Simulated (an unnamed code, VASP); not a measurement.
# Te3As2 (Kalgoorlieite): VASP beside the unnamed code

Aim: how closely do two programs agree when they are given the same cell, functional and k mesh? The cell is taken from a series of runs on this material, whose earlier steps may have relaxed, scaled, displaced or heated it; both programs get it as it stands.

Calculated with the unnamed code; plane waves, with VASP 6.6.1 beside it; HSE06.

## (1) The starting structure

It takes space group C2/m (No. 12, monoclinic). Conventional cell: a = 14.357 Å, b = 4.020 Å, c = 9.899 Å, α = 90.00°, β = 95.11°, γ = 90.00°. Te has 3 As at 2.74 to 2.99 Å nearest. Nearest to Te lie 3 As at 2.65 to 2.95 Å. Nearest to Te lie 3 As at 2.76 to 2.82 Å. Nearest to As lie 6 Te at 2.76 to 2.99 Å. Nearest to As lie 3 Te at 2.65 to 2.74 Å. Farther neighbours and most contacts between anions are not listed.

## (2) the unnamed code: single point, HSE06

The unnamed code runs on its default PAW (the set named soft_2) files.

With cell and atoms fixed, the geometry can't cause a difference; cores, projectors, grids and the points listed under the comparison can.

input.yaml

```yaml
crystal:
  lattice:
    - [7.17865, -2.00995, 0.0]
    - [7.17865, 2.00995, 0.0]
    - [-0.8811692412, 0.0, 9.859702925]
  atoms:
    - { symbol: Te, position: [0.0289, 0.0289, 0.2868] }
    - { symbol: Te, position: [0.9711, 0.9711, 0.7132] }
    - { symbol: Te, position: [0.7777, 0.7777, 0.339] }
    - { symbol: Te, position: [0.2223, 0.2223, 0.661] }
    - { symbol: Te, position: [0.3744, 0.3744, 0.0355] }
    - { symbol: Te, position: [0.6256, 0.6256, 0.9645] }
    - { symbol: As, position: [0.2026, 0.2026, 0.1408] }
    - { symbol: As, position: [0.7974, 0.7974, 0.8592] }
    - { symbol: As, position: [0.6133, 0.6133, 0.4406] }
    - { symbol: As, position: [0.3867, 0.3867, 0.5594] }
kpoints:
  mp_grid: { grid: [4, 4, 2] }
  band_path:
    path:
      - [0.0, 0.0, 0.0]
      - [-0.26975513, 0.26975513, 0.0]
      - [-0.73024487, -0.26975513, 0.0]
      - [-0.5, -0.5, 0.0]
      - [-0.5, -0.5, 0.5]
      - [-0.73279539, -0.26720461, 0.5]
      - [-0.26720461, 0.26720461, 0.5]
      - [0.0, 0.0, 0.5]
      - [-0.592097948, -0.407902052, 0.0]
      - [0.0, 0.0, 0.3]
    npoints: 1
hamiltonian:
  xc: hse06
scf:
  occupations: { method: fixed }
  n_extra_bands: 7
output:
  eigenvalues: true
```

Command:

```console
dft run input.yaml --threads 3 --pin off --max-ram 92160MiB --backend cuda --events-out ev --progress --plain --runs-dir out --devices 1 --max-vram 13GiB
```

Numbers of over 12 decimals in the logs are rounded to 6 here.

Output:

```text
scf.n_extra_bands = 7 over 78 filled bands (N_el = 156.0): the run solves 85 bands
GPUs: using 1 of 1 available (devices: 1).
Engine: dft, x86_64-unknown-linux-gnu
Pseudopotentials: kind: paw
Pseudopotential: Te, paw, valence charge 16, recommended cutoff 420 eV (normal), Te.paw
Pseudopotential: As, paw, valence charge 15, recommended cutoff 420 eV (normal), As.paw
Functional definition: HSE06
  parameter a = 0.25
  parameter omega = 0.11/bohr
  exchange = pbe_x - a*pbe_x_sr(omega) + a*exact_x_sr(omega)
  correlation = pbe_c
davidson cushion auto → on  (no smearing: the cushion is to keep the highest requested band from converging to the state above it; pin scf.eigensolver.cushion to override)
device memory: the entry about to start is reckoned to put 4.9 GiB on a device that reports 23.3 GiB free (of which the cap on the GPU budget leaves the run 13.0 GiB)
GPU FFT provider: cuFFT
GPU libraries: cuBLAS 13.8.2, cuFFT 12.4.0, cuSOLVER 12.3.4
Crystal: 10 atoms, lattice volume = 284.526 Å³
Basis set: ecut = 420 eV, 5571 PW (Γ)
Bands: 85, of which v1, the nominal top of the filled ones, is band 78 counted from 1 (77 counted from 0)
Symmetry: 4 space group operations
Space group: C2/m (ITA 12), of the structure as read, at distance tolerance 6.6e-5 Å
k-points: 14 of 32
Non-local potential: Te, projectors of the file, l = 0: 2, l = 1: 2, l = 2: 2, l = 3: 2
Non-local potential: As, projectors of the file, l = 0: 2, l = 1: 2, l = 2: 3, l = 3: 1
PAW form: soft (Blöchl's): semilocal exchange-correlation on the pseudo side does not see the compensation charge
PAW frozen core: Te, regenerated for the run's functional, and the local potential with it (the file was generated under x = pbe(κ = 0.804, μ = 0.219515), c = pbe(β = 0.066725))
PAW frozen core: As, regenerated for the run's functional, and the local potential with it (the file was generated under x = pbe(κ = 0.804, μ = 0.219515), c = pbe(β = 0.066725))
PAW one-centre angular grid: Te, 590 points (default); XC on 64 Gauss nodes
PAW one-centre angular grid: As, 590 points (default); XC on 64 Gauss nodes
Initial density: superposition of atomic densities (neutral atoms: chi_scale 0, normalization atom), corrected by the library's trained network
Initial wavefunctions: pseudopotential atomic-orbital guess
GPU buffer pool allocated for 180000 grid points (all kernels)
GPU transforms: local potential and band sums: pruned to the plane-wave sphere, on 50×50×72
Functional: x = pbe(κ = 0.804, μ = 0.219515), c = pbe(β = 0.066725), warm-up for x = pbe(κ = 0.804, μ = 0.219515) + 0.25 (exact − pbe) at short range (hse, ω = 0.207870 Å⁻¹), c = pbe(β = 0.066725); HSE06 as pw.x's `hse` composes it (authors' and Libxc's form: `xc: wpbeh`)
SCF iter   1: F=—  HF=-61304.326853 eV  |F-HF|=—  |Δ(HF+E_count)|=         —  Δρ=1.81e-3  dr2=2.18e-2  ethr=1.77e-3  ⟨swp⟩=6.7  Hψ=4673  notcnv=0
preconditioner: auto → none  [insulator: Δε(μ)=0.506 eV  Ē_g=7.398 eV  n_scr=66 (ndim 8)  ℏωp=16.5 eV  f_vac=0.017]
SCF iter   2: F=—  HF=-61304.335113 eV  |F-HF|=—  |Δ(HF+E_count)|=   8.26e-3  Δρ=1.52e-3  dr2=5.62e-2  ethr=1.40e-5  ⟨swp⟩=4.8  Hψ=3672  notcnv=0  defer=3
SCF iter   3: F=—  HF=-61304.330279 eV  |F-HF|=—  |Δ(HF+E_count)|=   4.83e-3  Δρ=9.19e-4  dr2=2.30e-2  ethr=1.40e-5  ⟨swp⟩=4.1  Hψ=2953  notcnv=0
iter 4 solved again at ethr=9.93e-7 eV; its pass at ethr=1.40e-5 eV (dr2=1.55e-3 eV) is discarded
SCF iter   4: F=—  HF=-61304.328248 eV  |F-HF|=—  |Δ(HF+E_count)|=   2.03e-3  Δρ=4.69e-4  dr2=1.58e-3  ethr=9.93e-7  ⟨swp⟩=3.0  Hψ=5341  notcnv=0
SCF iter   5: F=—  HF=-61304.328285 eV  |F-HF|=—  |Δ(HF+E_count)|=   3.71e-5  Δρ=2.50e-4  dr2=1.47e-4  ethr=9.93e-7  ⟨swp⟩=3.0  Hψ=2788  notcnv=0
SCF iter   6: F=-61304.328434 eV  HF=-61304.328403 eV  |F-HF|=3.11e-5  |Δ(HF+E_count)|=   1.18e-4  Δρ=1.15e-4  dr2=2.30e-5  ethr=9.40e-8  ⟨swp⟩=3.7  Hψ=3023  notcnv=0
SCF 1 stopped early in 6 iterations: F = -61304.328434 eV  dr2 = 2.30e-5
  greatest PAW one-centre occupation: 0.999 electrons in one spin orbital (limit 2), on the As atom at site 7 (counted from 0), in its partial waves of l = 2
device memory: the entry about to start is reckoned to put 5.9 GiB (of the 6.1 GiB reckoned in all, the device holds 0.1 GiB already) on a device that reports 23.0 GiB free (of which the cap on the GPU budget leaves the run 12.9 GiB)
GPU FFT provider: cuFFT
GPU libraries: cuBLAS 13.8.2, cuFFT 12.4.0, cuSOLVER 12.3.4
Initial density: handed on by an earlier stage of this run
Initial wavefunctions: those handed on with the density
GPU buffer pool allocated for 180000 grid points (all kernels)
GPU transforms: local potential and band sums: pruned to the plane-wave sphere, on 50×50×72
Functional: x = pbe(κ = 0.804, μ = 0.219515) + 0.25 (exact − pbe) at short range (hse, ω = 0.207870 Å⁻¹), c = pbe(β = 0.066725); HSE06 as pw.x's `hse` composes it (authors' and Libxc's form: `xc: wpbeh`)
Exchange kernel: α = 0.2500, screened, ω = 0.2079 Å⁻¹, Wigner–Seitz truncation, v(0) = 1042.4092 eV·Å³, q-mesh 4×4×2, nearest image of the exchange supercell L = 16.08 Å, pair-density grid 30×30×45, without the augmentation charges, whose exchange is taken in its separable form by FFT convolution over the k-point mesh (sized by the pseudopotential files, 27×45×72 at the most), smooth part of the exact exchange by density-matrix convolution in up to 7.53 GiB of GPU memory as planned if the GPU has room (build and FFT work areas not counted)
Frozen-core exchange: fock
SCF iter   1: F=—  HF=-61334.814302 eV  |F-HF|=—  |Δ(HF+E_count)|=         —  Δρ=5.28e-3  dr2=7.16e-2  ethr=1.48e-7  ⟨swp⟩=8.7  Hψ=6593  notcnv=0
preconditioner: auto → none  [insulator: Δε(μ)=0.798 eV  Ē_g=8.449 eV  n_scr=66 (ndim 8)  ℏωp=16.5 eV  f_vac=0.016]
SCF iter   2: F=—  HF=-61334.777710 eV  |F-HF|=—  |Δ(HF+E_count)|=   3.66e-2  Δρ=2.06e-3  dr2=2.94e-2  ethr=1.48e-7  ⟨swp⟩=5.6  Hψ=5298  notcnv=0
SCF iter   3: F=—  HF=-61334.776037 eV  |F-HF|=—  |Δ(HF+E_count)|=   1.67e-3  Δρ=1.47e-3  dr2=3.11e-2  ethr=1.48e-7  ⟨swp⟩=5.6  Hψ=5241  notcnv=0
[...]
SCF iter   5: F=—  HF=-61334.806510 eV  |F-HF|=—  |Δ(HF+E_count)|=   3.40e-2  Δρ=1.05e-3  dr2=3.05e-3  ethr=1.48e-7  ⟨swp⟩=5.0  Hψ=5062  notcnv=0
SCF iter   6: F=—  HF=-61334.805716 eV  |F-HF|=—  |Δ(HF+E_count)|=   7.94e-4  Δρ=3.95e-4  dr2=5.24e-4  ethr=1.48e-7  ⟨swp⟩=4.0  Hψ=3490  notcnv=0
SCF iter   7: F=—  HF=-61334.807024 eV  |F-HF|=—  |Δ(HF+E_count)|=   1.31e-3  Δρ=2.36e-4  dr2=3.01e-4  ethr=1.48e-7  ⟨swp⟩=4.0  Hψ=3249  notcnv=0
SCF iter   8: F=-61334.806964 eV  HF=-61334.806970 eV  |F-HF|=5.44e-6  |Δ(HF+E_count)|=   5.43e-5  Δρ=6.94e-5  dr2=2.57e-5  ethr=1.48e-7  ⟨swp⟩=3.0  Hψ=2725  notcnv=0
SCF 2 stopped early in 8 iterations: F = -61334.806964 eV  dr2 = 2.57e-5
hybrid outer 1: dexx = +4.272e-2 eV, tail = 5.41e-4 eV
GPU FFT provider: cuFFT
GPU libraries: cuBLAS 13.8.2, cuFFT 12.4.0, cuSOLVER 12.3.4
GPU buffer pool allocated for 180000 grid points (all kernels)
GPU transforms: local potential and band sums: pruned to the plane-wave sphere, on 50×50×72
Exchange kernel: α = 0.2500, screened, ω = 0.2079 Å⁻¹, Wigner–Seitz truncation, v(0) = 1042.4092 eV·Å³, q-mesh 4×4×2, nearest image of the exchange supercell L = 16.08 Å, pair-density grid 30×30×45, without the augmentation charges, whose exchange is taken in its separable form by FFT convolution over the k-point mesh (sized by the pseudopotential files, 27×45×72 at the most), smooth part of the exact exchange by density-matrix convolution in up to 7.53 GiB of GPU memory as planned if the GPU has room (build and FFT work areas not counted)
Frozen-core exchange: fock
SCF iter   1: F=—  HF=-61334.807652 eV  |F-HF|=—  |Δ(HF+E_count)|=         —  Δρ=6.07e-5  dr2=1.53e-5  ethr=1.73e-6  ⟨swp⟩=2.5  Hψ=2626  notcnv=0
preconditioner: auto → none  [insulator: Δε(μ)=0.803 eV  Ē_g=8.457 eV  n_scr=66 (ndim 8)  ℏωp=16.5 eV  f_vac=0.016]
iter 2 solved again at ethr=3.14e-10 eV; its pass at ethr=8.86e-9 eV (dr2=4.90e-7 eV) is discarded
SCF iter   2: F=—  HF=-61334.807656 eV  |F-HF|=—  |Δ(HF+E_count)|=   3.95e-6  Δρ=1.70e-5  dr2=1.63e-6  ethr=3.14e-10  ⟨swp⟩=2.1  Hψ=6895  notcnv=0
SCF iter   3: F=—  HF=-61334.807662 eV  |F-HF|=—  |Δ(HF+E_count)|=   6.08e-6  Δρ=1.05e-5  dr2=6.11e-7  ethr=3.14e-10  ⟨swp⟩=5.5  Hψ=4172  notcnv=0
SCF iter   4: F=—  HF=-61334.807662 eV  |F-HF|=—  |Δ(HF+E_count)|=   6.90e-8  Δρ=3.97e-6  dr2=3.52e-7  ethr=3.04e-10  ⟨swp⟩=3.7  Hψ=2988  notcnv=0
SCF iter   5: F=-61334.807662 eV  HF=-61334.807662 eV  |F-HF|=3.35e-8  |Δ(HF+E_count)|=   4.64e-7  Δρ=2.95e-6  dr2=4.91e-8  ethr=1.72e-10  ⟨swp⟩=6.1  Hψ=3146  notcnv=0  defer=5
SCF 3 converged in 5 iterations: F = -61334.807662 eV  dr2 = 4.91e-8
hybrid outer 2: dexx = +9.945e-6 eV, tail = 3.03e-7 eV, Δε = 2.21e-3 eV (about 1.09e-4 eV left of the loop's levels)
the search or the solves at the SCF's close seem to have found levels that the self-consistency loop had missed (the run counts 1). By its estimate they hold under 1e-12 electrons; where the run keeps them, the occupations were computed again with them
device memory: the entry about to start is reckoned to put 1.7 GiB on a device that reports 18.8 GiB free (of which the cap on the GPU budget leaves the run 13.0 GiB)
NSCF: frozen V_eff on 10 k-points
hybrid SCF converged: 2 outer / 13 inner (+6 warm-up), last move |dexx| = 9.94e-6 eV, tail = 3.03e-7 eV
Stability not checked: this state was not tested for a lower state beside it, because the functional holds exact exchange (a hybrid, or Hartree-Fock), whose exchange loop this test does not read (fock_operator; see scf.lower_state_search)
Free energy (F): -61334.807663 eV
Frozen-core exchange: fock
Harris-Foulkes:  -61334.807663 eV  (|F-HF|=3.35e-8)
Internal energy: -61334.807663 eV  (E = F + TS)
E sigma→0 (E₀):  -61334.807663 eV
Fermi energy:    8.971740 eV
--- Per-component energies (eV) ---
  E_band       = -2898.087374
  E_kinetic    = 1482.049766
  E_local      = -14936.734385  (includes V_loc(G=0)·N_el)
  E_nonlocal   = -4556.720923
  E_hartree    = 8885.422010
  E_xc         = -856.525681
  E_vxc        = -756.619412  (∫ρ·V_xc dr)
  E_exx        = -513.782344  (= α·E_x^exact, valence–valence)
  E_paw        = -35025.815713  (= ΣΔE_a)
  E_vpaw       = -873.340171  (= ΣTr[D̂ρ^β])
  E_aug_tail   = -0.001125  (compensation charges beyond the density's cutoff)
  E_ewald      = -15808.574038
  E_core_change = -4.125231  (= ΣΔE_core)
  E_smearing   = -0.000000  (= −TS)
  E_closure    = -0.000000  (closes the sum)
  Σ components = -61334.807663   (vs F -61334.807663, Δ=-7.28e-12)
--- Band table (eV; the first three rows and the last of 14) ---
  k-point 0: bands = [... 74 lower, 8.2706, 8.3041, 8.5154, 8.5480, 10.5357, 10.7304, 11.0160, 11.2702, ... 3 higher]
  k-point 1: bands = [... 74 lower, 8.5508, 8.6584, 8.7094, 8.7116, 10.1279, 10.2400, 10.5297, 10.8359, ... 3 higher]
  k-point 2: bands = [... 74 lower, 8.1234, 8.2811, 8.5019, 8.7305, 10.5096, 10.7962, 10.8408, 11.0068, ... 3 higher]
  k-point 13: bands = [... 74 lower, 8.2610, 8.6488, 8.6716, 8.8975, 9.7745, 9.8985, 10.2616, 10.9449, ... 3 higher]
```

The job ended after 96 s (1 × NVIDIA H100 80GB HBM3 (shared by up to 6 runs) with 3 threads of AMD EPYC 7R13 (Zen 3), shared host; peak memory 2 GiB).

(Part 1 of 2 ends here.)

[Lines on the potential files, build, host, timing and source positions are cut from VASP's logs without a mark.]

[Logs are printed without paths, hosts, clocks, repeated set-up lines and the standing remarks that a program may print on its own settings, such as how far it seeks lower states.]

[Hosts, paths, dates, database ids (printed as entryN), source tags and the programs' standing remarks are cut or masked in the printed files.]

[VASP runs that did not converge can be left out without a line of their own.]
